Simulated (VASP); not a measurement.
# Si (I4/mmm) in VASP: notebook

Runs on Si. Level: LDA. Tasks: single point.

Program: VASP 6.6.1. These are calculated values, not measurements. Logs are shortened: lines on timing, memory, paths and dates and some standing lists are left out, and cuts for length are marked.

### 1 The cell of the first run

It takes space group I4/mmm (No. 139, tetragonal). The conventional cell has a = 3.303 Å, b = 3.303 Å, c = 2.641 Å, α = 90.00°, β = 90.00°, γ = 90.00°. Around Si (site symmetry 4/mmm) lie 10 Si at 2.64 to 2.68 Å.

This isn't the form of Si at room conditions, which is diamond.

### 2 Single point, LDA (strain +0.015 along x and y, +0.000 along z, atoms carried along)

INCAR reads:

```
PREC     = Accurate       # precision mode
ENCUT    = 520            # plane-wave cutoff, eV
EDIFF    = 1E-7           # SCF threshold, eV
ISMEAR   = 0              # smearing method
SIGMA    = 0.15           # smearing width, eV
LREAL    = False          # projectors in reciprocal space
LASPH    = True           # aspherical terms in the spheres
NELM     = 80             # most SCF steps
ALGO     = Normal         # electronic algorithm
ISIF     = 2              # what is computed and relaxed
LWAVE    = False          # write WAVECAR
LCHARG   = False          # write CHGCAR
GGA      = CA             # functional
NBANDS   = 8              # bands
```

KPOINTS reads:

```
regular mesh
0
Gamma
  22 22 22
```

POSCAR reads:

```
Si
1.0
   -1.6513186540      1.6513186540      1.3203298500
    1.6513186540     -1.6513186540      1.3203298500
    1.6513186540      1.6513186540     -1.3203298500
Si
1
Direct
    0.0000000000      0.0000000000      0.0000000000
```

Potentials or basis: VASP PAW LDA potentials, release 64 (Si).

Command:

```console
> cat potpaw_LDA.64/Si/POTCAR > POTCAR
> mpirun -np 1 vasp_std > vasp.out
```

OUTCAR:

```text
PREC = Accurate
   ENCUT = 520
   EDIFF = 1E-7
   ISMEAR = 0
   LREAL = False
   LASPH = True
   NELM = 80
   ISIF = 2
   GGA = CA

 ion  position               nearest neighbor table
   1  0.000  0.000  0.000-

  LATTYP: Found a body centered tetragonal cell.
 ALAT       =     3.3026373080
 C/A-ratio  =     0.7995609126

  Lattice vectors:

 A1 = (  -1.6513186540,   1.6513186540,   1.3203298500)
 A2 = (   1.6513186540,  -1.6513186540,   1.3203298500)
 A3 = (   1.6513186540,   1.6513186540,  -1.3203298500)

Analysis of symmetry for initial positions (statically):
=====================================================================
 Subroutine PRICEL returns:
 Original cell was already a primitive cell.

 Routine SETGRP: Setting up the symmetry group for a
 body centered tetragonal supercell.

 Subroutine GETGRP returns: Found 16 space group operations
 (whereof 16 operations were pure point group operations)
 out of a pool of 16 trial point group operations.

The static configuration has the point symmetry D_4h.

Analysis of symmetry for dynamics (positions and initial velocities):
=====================================================================
 Subroutine PRICEL returns:
 Original cell was already a primitive cell.

 Routine SETGRP: Setting up the symmetry group for a
 body centered tetragonal supercell.

 Subroutine GETGRP returns: Found 16 space group operations
 (whereof 16 operations were pure point group operations)
 out of a pool of 16 trial point group operations.

The dynamic configuration has the point symmetry D_4h.

 Subroutine INISYM returns: Found 16 space group operations
 (whereof 16 operations are pure point group operations),
 and found     1 'primitive' translations

----------------------------------------------------------------------------------------

                                     Primitive cell

  volume of cell :      14.4014

  direct lattice vectors                    reciprocal lattice vectors
    -1.651318654  1.651318654  1.320329850     0.000000000  0.302788319  0.378693249
     1.651318654 -1.651318654  1.320329850     0.302788319  0.000000000  0.378693249
     1.651318654  1.651318654 -1.320329850     0.302788319  0.302788319  0.000000000

  length of vectors
     2.682718306  2.682718306  2.682718306     0.484860127  0.484860127  0.428207348

  position of ions in fractional coordinates (direct lattice)
     0.000000000  0.000000000  0.000000000

  ion indices of the primitive-cell ions
   primitive index   ion index
                 1           1

----------------------------------------------------------------------------------------

 KPOINTS: regular mesh

Automatic generation of k-mesh.
 Grid dimensions read from file:
 generate k-points for:   22   22   22

 Generating k-lattice:

  Cartesian coordinates                     Fractional coordinates (reciprocal lattice)
     0.000000000  0.013763105  0.017213329     0.045454545  0.000000000 -0.000000000
     0.013763105  0.000000000  0.017213329     0.000000000  0.045454545 -0.000000000
     0.013763105  0.013763105  0.000000000     0.000000000  0.000000000  0.045454545

  Length of vectors
     0.022039097  0.022039097  0.019463970

  Shift w.r.t. Gamma in fractional coordinates (k-lattice)
     0.000000000  0.000000000  0.000000000

 Subroutine IBZKPT returns following result:
 ===========================================

 Found    834 irreducible k-points:

 Following reciprocal coordinates:
            Coordinates               Weight
  0.000000  0.000000  0.000000      1.000000
  0.045455 -0.000000  0.000000      8.000000
  0.090909 -0.000000  0.000000      8.000000
  0.136364  0.000000  0.000000      8.000000
  0.181818 -0.000000  0.000000      8.000000
  0.227273  0.000000  0.000000      8.000000
[... 16 lines left out ...]
  0.500000  0.045455 -0.000000     16.000000
 -0.454545  0.045455  0.000000     16.000000
 [... further k-points ...]
   k-points           NKPTS =    834   k-points in BZ     NKDIM =    834   number of bands    NBANDS=      8
   number of dos      NEDOS =    301   number of ions     NIONS =      1
   total plane-waves  NPLWV =   8000
   dimension x,y,z NGX =    20 NGY =   20 NGZ =   20
   dimension x,y,z NGXF=    40 NGYF=   40 NGZF=   40
   ions per type =               1
   NGX,Y,Z   is equivalent  to a cutoff of  12.39, 12.39, 12.39 a.u.
   NGXF,Y,Z  is equivalent  to a cutoff of  24.79, 24.79, 24.79 a.u.
 SYSTEM =  unknown system
   PREC   = accura    normal or accurate (medium, high low for compatibility)
   ISTART =      0    job   : 0-new  1-cont  2-samecut
   ICHARG =      2    charge: 1-file 2-atom 10-const
   ISPIN  =      1    spin polarized calculation?
   LNONCOLLINEAR =      F non collinear calculations
   LSORBIT =      F    spin-orbit coupling
   LASPH  =      T    aspherical Exc in radial PAW
   ENCUT  =  520.0 eV  38.22 Ry    6.18 a.u.   4.99  4.99  4.99*2*pi/ulx,y,z
   NELM   =     80;   NELMIN=  2; NELMDL= -5     # of ELM steps
   EDIFF  = 0.1E-06   stopping-criterion for ELM
   LREAL  =      F    real-space projection
   EDIFFG = 0.1E-05   stopping-criterion for IOM
   NSW    =      0    number of steps for IOM
   IBRION =     -1    ionic relax: 0-MD 1-quasi-New 2-CG
   NFREE  =      0    steps in history (QN), initial steepest desc. (CG)
   ISIF   =      2    stress and relaxation
   ISYM   =      2    0-nonsym 1-usesym 2-fastsym
   POTIM  = 0.5000    time-step for ionic-motion
   TEBEG  =    0.0;   TEEND  =   0.0 temperature during run
   PSTRESS=    0.0 pullay stress
   NELECT =       4.0000    total number of electrons
   NUPDOWN=      -1.0000    fix difference up-down
   EMIN   =  10.00;   EMAX   =-10.00  energy-range for DOS
   EFERMI =   0.00;   METHOD = LEGACY
   ISMEAR =     0;   SIGMA  =   0.15  broadening in eV -4-tet -1-fermi 0-gaus
   EFERMI_NEDOS =   21; number of points for ismear=-14 and -15
   IALGO  =     38    algorithm
   IMIX   =      4    mixing-type and parameters
     AMIX     =   0.40;   BMIX     =  1.00
     AMIX_MAG =   1.60;   BMIX_MAG =  1.00
  volume/ion in A,a.u.               =      14.40        97.19
  Fermi-wavevector in a.u.,A,eV,Ry     =   1.068137  2.018485 15.523099  1.140916
  Thomas-Fermi vector in A             =   2.203775
   LORBIT       =      0    0 simple, 1 ext, 2 COOP (PROOUT), +10 PAW based schemes
   GGA     = CA    functional components
   LHFCALC =     F    Hartree Fock is set to
   AEXX    =    0.0000 exact exchange contribution
   IVDW    =     0    specifies the selected vdW correction
   LEPSILON=     F    determine dielectric tensor
   LRPA    =     F    only Hartree local field effects (RPA)
 non-spin polarized calculation
 Gauss-broadening in eV      SIGMA  =   0.15
  energy-cutoff  :      520.00
  volume of cell :       14.40
 maximum number of plane-waves:       409
   NGX =  9   NGY =  9   NGZ =  9

 number of electron       4.0000000 magnetization

 Free energy of the ion-electron system (eV)
  ---------------------------------------------------
  ext. energy  EPLUGINS =         0.00000000
  ---------------------------------------------------
  free energy    TOTEN  =        -5.56292733 eV

  energy without entropy =       -5.55815425  energy(sigma->0) =       -5.56054079

 E-fermi :  10.1292     XC(G=0): -11.2714

 val. band max:       10.1276314575   @ k =  -0.1364  -0.3182   0.1364
 cond. band min:      10.1372080996   @ k =  -0.0909   0.3636   0.0909
 fundamental gap:      0.0095766421
 Fermi energy:        10.1291913244

 k-point     1 :       0.0000    0.0000    0.0000
  band No.  band energies     occupation
      1      -4.2758      2.00000
      2      19.4736      0.00000
      3      19.6838      0.00000
      4      19.6838      0.00000
      5      22.7391      0.00000
      6      23.5684      0.00000
      7      25.3909      0.00000
      8      25.3909      0.00000

 k-point     2 :       0.0455   -0.0000    0.0000
  band No.  band energies     occupation
      1      -4.2055      2.00000
      2      18.5944      0.00000
      3      19.4850      0.00000
      4      20.6189      0.00000
      5      22.2087      0.00000
      6      23.9023      0.00000
      7      24.9933      0.00000
      8      25.1317      0.00000

 k-point     3 :       0.0909   -0.0000    0.0000
  band No.  band energies     occupation
      1      -3.9945      2.00000
      2      17.7170      0.00000
      3      19.0172      0.00000
      4      20.8522      0.00000
      5      21.5209      0.00000
      6      24.3053      0.00000
      7      24.4652      0.00000
      8      24.7821      0.00000

 k-point     4 :       0.1364    0.0000    0.0000
  band No.  band energies     occupation
      1      -3.6434      2.00000
      2      16.9503      0.00000
      3      18.4507      0.00000
      4      19.0432      0.00000
      5      21.6083      0.00000
      6      23.7975      0.00000
      7      24.4142      0.00000
      8      25.7834      0.00000

 k-point     5 :       0.1818   -0.0000    0.0000
  band No.  band energies     occupation
      1      -3.1529      2.00000
      2      16.3007      0.00000
      3      16.9700      0.00000
      4      17.9786      0.00000
      5      20.8196      0.00000
      6      22.9824      0.00000
      7      25.5395      0.00000
      8      27.0089      0.00000
[... 177 lines left out ...]
 k-point    22 :       0.4545    0.0455   -0.0000
  band No.  band energies     occupation
      1       3.5248      2.00000
      2       4.7078      2.00000
      3      14.2920      0.00000
      4      15.5506      0.00000
      5      17.4873      0.00000
      6      19.5711      0.00000
      7      27.7301      0.00000
      8      31.8669      0.00000

 k-point    23 :       0.5000    0.0455   -0.0000
  band No.  band energies     occupation
      1       3.2105      2.00000
      2       5.0508      2.00000
      3      14.0647      0.00000
      4      15.7145      0.00000
      5      17.4384      0.00000
      6      19.7403      0.00000
      7      28.2080      0.00000
      8      31.4252      0.00000

 k-point    24 :      -0.4545    0.0455    0.0000
  band No.  band energies     occupation
      1       1.8729      2.00000
      2       6.6609      2.00000
      3      13.9343      0.00000
      4      15.9529      0.00000
      5      17.5423      0.00000
      6      20.0753      0.00000
      7      28.5303      0.00000
      8      31.3557      0.00000

 [... further k-points ...]
[... 5 lines left out ...]
  --------------------------------------------------------------------------------------
  -------------------------------------------------------------------------------------
  Total       -0.2502932     -0.2502932     -0.2341762      0.0000000     -0.0000000      0.0000000
  in kB      -27.8455313    -27.8455313    -26.0524790      0.0000000     -0.0000000      0.0000000
  external PRESSURE =     -27.2478472 kB  Pullay stress =       0.0000000 kB

 VOLUME and BASIS-vectors are now :
 -----------------------------------------------------------------------------
  energy-cutoff  :      520.00
  volume of cell :       14.40
      direct lattice vectors                 reciprocal lattice vectors
    -1.651318654  1.651318654  1.320329850     0.000000000  0.302788319  0.378693249
     1.651318654 -1.651318654  1.320329850     0.302788319  0.000000000  0.378693249
     1.651318654  1.651318654 -1.320329850     0.302788319  0.302788319  0.000000000

 POSITION                                       TOTAL-FORCE (eV/Angst)
 -----------------------------------------------------------------------------------
      0.00000      0.00000      0.00000         0.000000      0.000000      0.000000
 -----------------------------------------------------------------------------------
    total drift:                                0.000000      0.000000      0.000000

  FREE ENERGIE OF THE ION-ELECTRON SYSTEM (eV)
  ---------------------------------------------------
  free  energy   TOTEN  =        -5.5629273320 eV

  energy  without entropy=       -5.5581542538  energy(sigma->0) =       -5.56054079
```

It took 63 s on 1 thread of AMD EPYC 7R43 (Zen 3), shared host; peak memory 0.15 GiB.

Results:

```yaml
Free_energy: -5.5629 eV
Pressure: -2.7 GPa
Band_gap_on_the_k_mesh: none (metal or under the smearing width)
```

### 3 Single point, LDA (strain +0.030 along x and y, -0.015 along z, atoms carried along)

INCAR reads:

```
ALGO     = Normal         # electronic algorithm
EDIFF    = 1E-6           # SCF threshold, eV
ENCUT    = 520            # plane-wave cutoff, eV
GGA      = CA             # functional
ISIF     = 2              # what is computed and relaxed
ISMEAR   = 0              # smearing method
LASPH    = True           # aspherical terms in the spheres
LCHARG   = True           # write CHGCAR
LELF     = True           # ELF
LREAL    = False          # projectors in reciprocal space
LVHAR    = True         
LWAVE    = False          # write WAVECAR
NBANDS   = 8              # bands
NELM     = 100            # most SCF steps
PREC     = Accurate       # precision mode
SIGMA    = 0.15           # smearing width, eV
```

KPOINTS reads:

```
k-points
0
Gamma
  22 22 22
```

POSCAR reads:

```
Si
1.0
   -1.6757223779      1.6757223779      1.3005249022
    1.6757223779     -1.6757223779      1.3005249022
    1.6757223779      1.6757223779     -1.3005249022
Si
1
Direct
    0.0000000000      0.0000000000      0.0000000000
```

Potentials or basis: VASP PAW LDA potentials, release 64 (Si).

Command:

```console
> cat potpaw_LDA.64/Si/POTCAR > POTCAR
> mpirun -np 1 vasp_std > vasp.out
```

OUTCAR:

```text
EDIFF = 1E-6
   ENCUT = 520
   GGA = CA
   ISIF = 2
   ISMEAR = 0
   LASPH = True
   LREAL = False
   NELM = 100
   PREC = Accurate

 ion  position               nearest neighbor table
   1  0.000  0.000  0.000-

  LATTYP: Found a body centered tetragonal cell.
 ALAT       =     3.3514447558
 C/A-ratio  =     0.7760980693

  Lattice vectors:

 A1 = (  -1.6757223779,   1.6757223779,   1.3005249022)
 A2 = (   1.6757223779,  -1.6757223779,   1.3005249022)
 A3 = (   1.6757223779,   1.6757223779,  -1.3005249022)

Analysis of symmetry for initial positions (statically):
=====================================================================
 Subroutine PRICEL returns:
 Original cell was already a primitive cell.

 Routine SETGRP: Setting up the symmetry group for a
 body centered tetragonal supercell.

 Subroutine GETGRP returns: Found 16 space group operations
 (whereof 16 operations were pure point group operations)
 out of a pool of 16 trial point group operations.

The static configuration has the point symmetry D_4h.

Analysis of symmetry for dynamics (positions and initial velocities):
[... 155 lines left out ...]

  energy without entropy =       -5.55272011  energy(sigma->0) =       -5.55505191

 E-fermi :   9.9523     XC(G=0): -11.2094

 val. band max:        9.9522454023   @ k =  -0.2727  -0.2727   0.1364
 cond. band min:       9.9527964202   @ k =  -0.2727  -0.3182   0.2727
 fundamental gap:      0.0005510179
 Fermi energy:         9.9523422993

 k-point     1 :       0.0000    0.0000    0.0000
  band No.  band energies     occupation
      1      -4.3490      2.00000
      2      18.8851      0.00000
      3      18.9788      0.00000
      4      18.9788      0.00000
      5      22.0120      0.00000
      6      23.6035      0.00000
      7      25.6261      0.00000
      8      25.6261      0.00000
[... 243 lines left out ...]
 k-point    24 :      -0.4545    0.0455    0.0000
  band No.  band energies     occupation
      1       1.8181      2.00000
      2       6.6815      2.00000
      3      13.5800      0.00000
      4      15.5769      0.00000
      5      17.1935      0.00000
      6      19.7445      0.00000
      7      27.9229      0.00000
      8      30.7160      0.00000

 [... further k-points ...]
[... 5 lines left out ...]
  --------------------------------------------------------------------------------------
  -------------------------------------------------------------------------------------
  Total       -0.3829136     -0.3829136     -0.2483268      0.0000000      0.0000000      0.0000000
  in kB      -41.9979955    -41.9979955    -27.2365080      0.0000000      0.0000000      0.0000000
  external PRESSURE =     -37.0774997 kB  Pullay stress =       0.0000000 kB

 VOLUME and BASIS-vectors are now :
 -----------------------------------------------------------------------------
  energy-cutoff  :      520.00
  volume of cell :       14.61
      direct lattice vectors                 reciprocal lattice vectors
    -1.675722378  1.675722378  1.300524902     0.000000000  0.298378781  0.384460151
     1.675722378 -1.675722378  1.300524902     0.298378781  0.000000000  0.384460151
     1.675722378  1.675722378 -1.300524902     0.298378781  0.298378781  0.000000000

 POSITION                                       TOTAL-FORCE (eV/Angst)
 -----------------------------------------------------------------------------------
      0.00000      0.00000      0.00000        -0.000000      0.000000     -0.000000
 -----------------------------------------------------------------------------------
    total drift:                               -0.000000     -0.000000     -0.000000

  FREE ENERGIE OF THE ION-ELECTRON SYSTEM (eV)
  ---------------------------------------------------
  free  energy   TOTEN  =        -5.5573837062 eV

  energy  without entropy=       -5.5527201073  energy(sigma->0) =       -5.55505191
```

stdout:

```text
POSCAR found type information on POSCAR Si
 POSCAR found :  1 types and       1 ions
 scaLAPACK will be used
 LDA part: xc-table for (Slater(with rela. corr.)+CA(PZ))
 , standard interpolation
 POSCAR, INCAR and KPOINTS ok, starting setup
 FFT: planning ... GRIDC
 FFT: planning ... GRID_SOFT
 FFT: planning ... GRID
 WAVECAR not read
 entering main loop
```

Run time: 57 s. Hardware: 1 thread of AMD EPYC 7R43 (Zen 3), shared host; peak memory 0.15 GiB.

What came out:

```
Free energy            : -5.5574 eV
Pressure               : -3.7 GPa
Band gap on the k mesh : none (metal or under the smearing width)
```

(Part 1 of 2 ends here.)
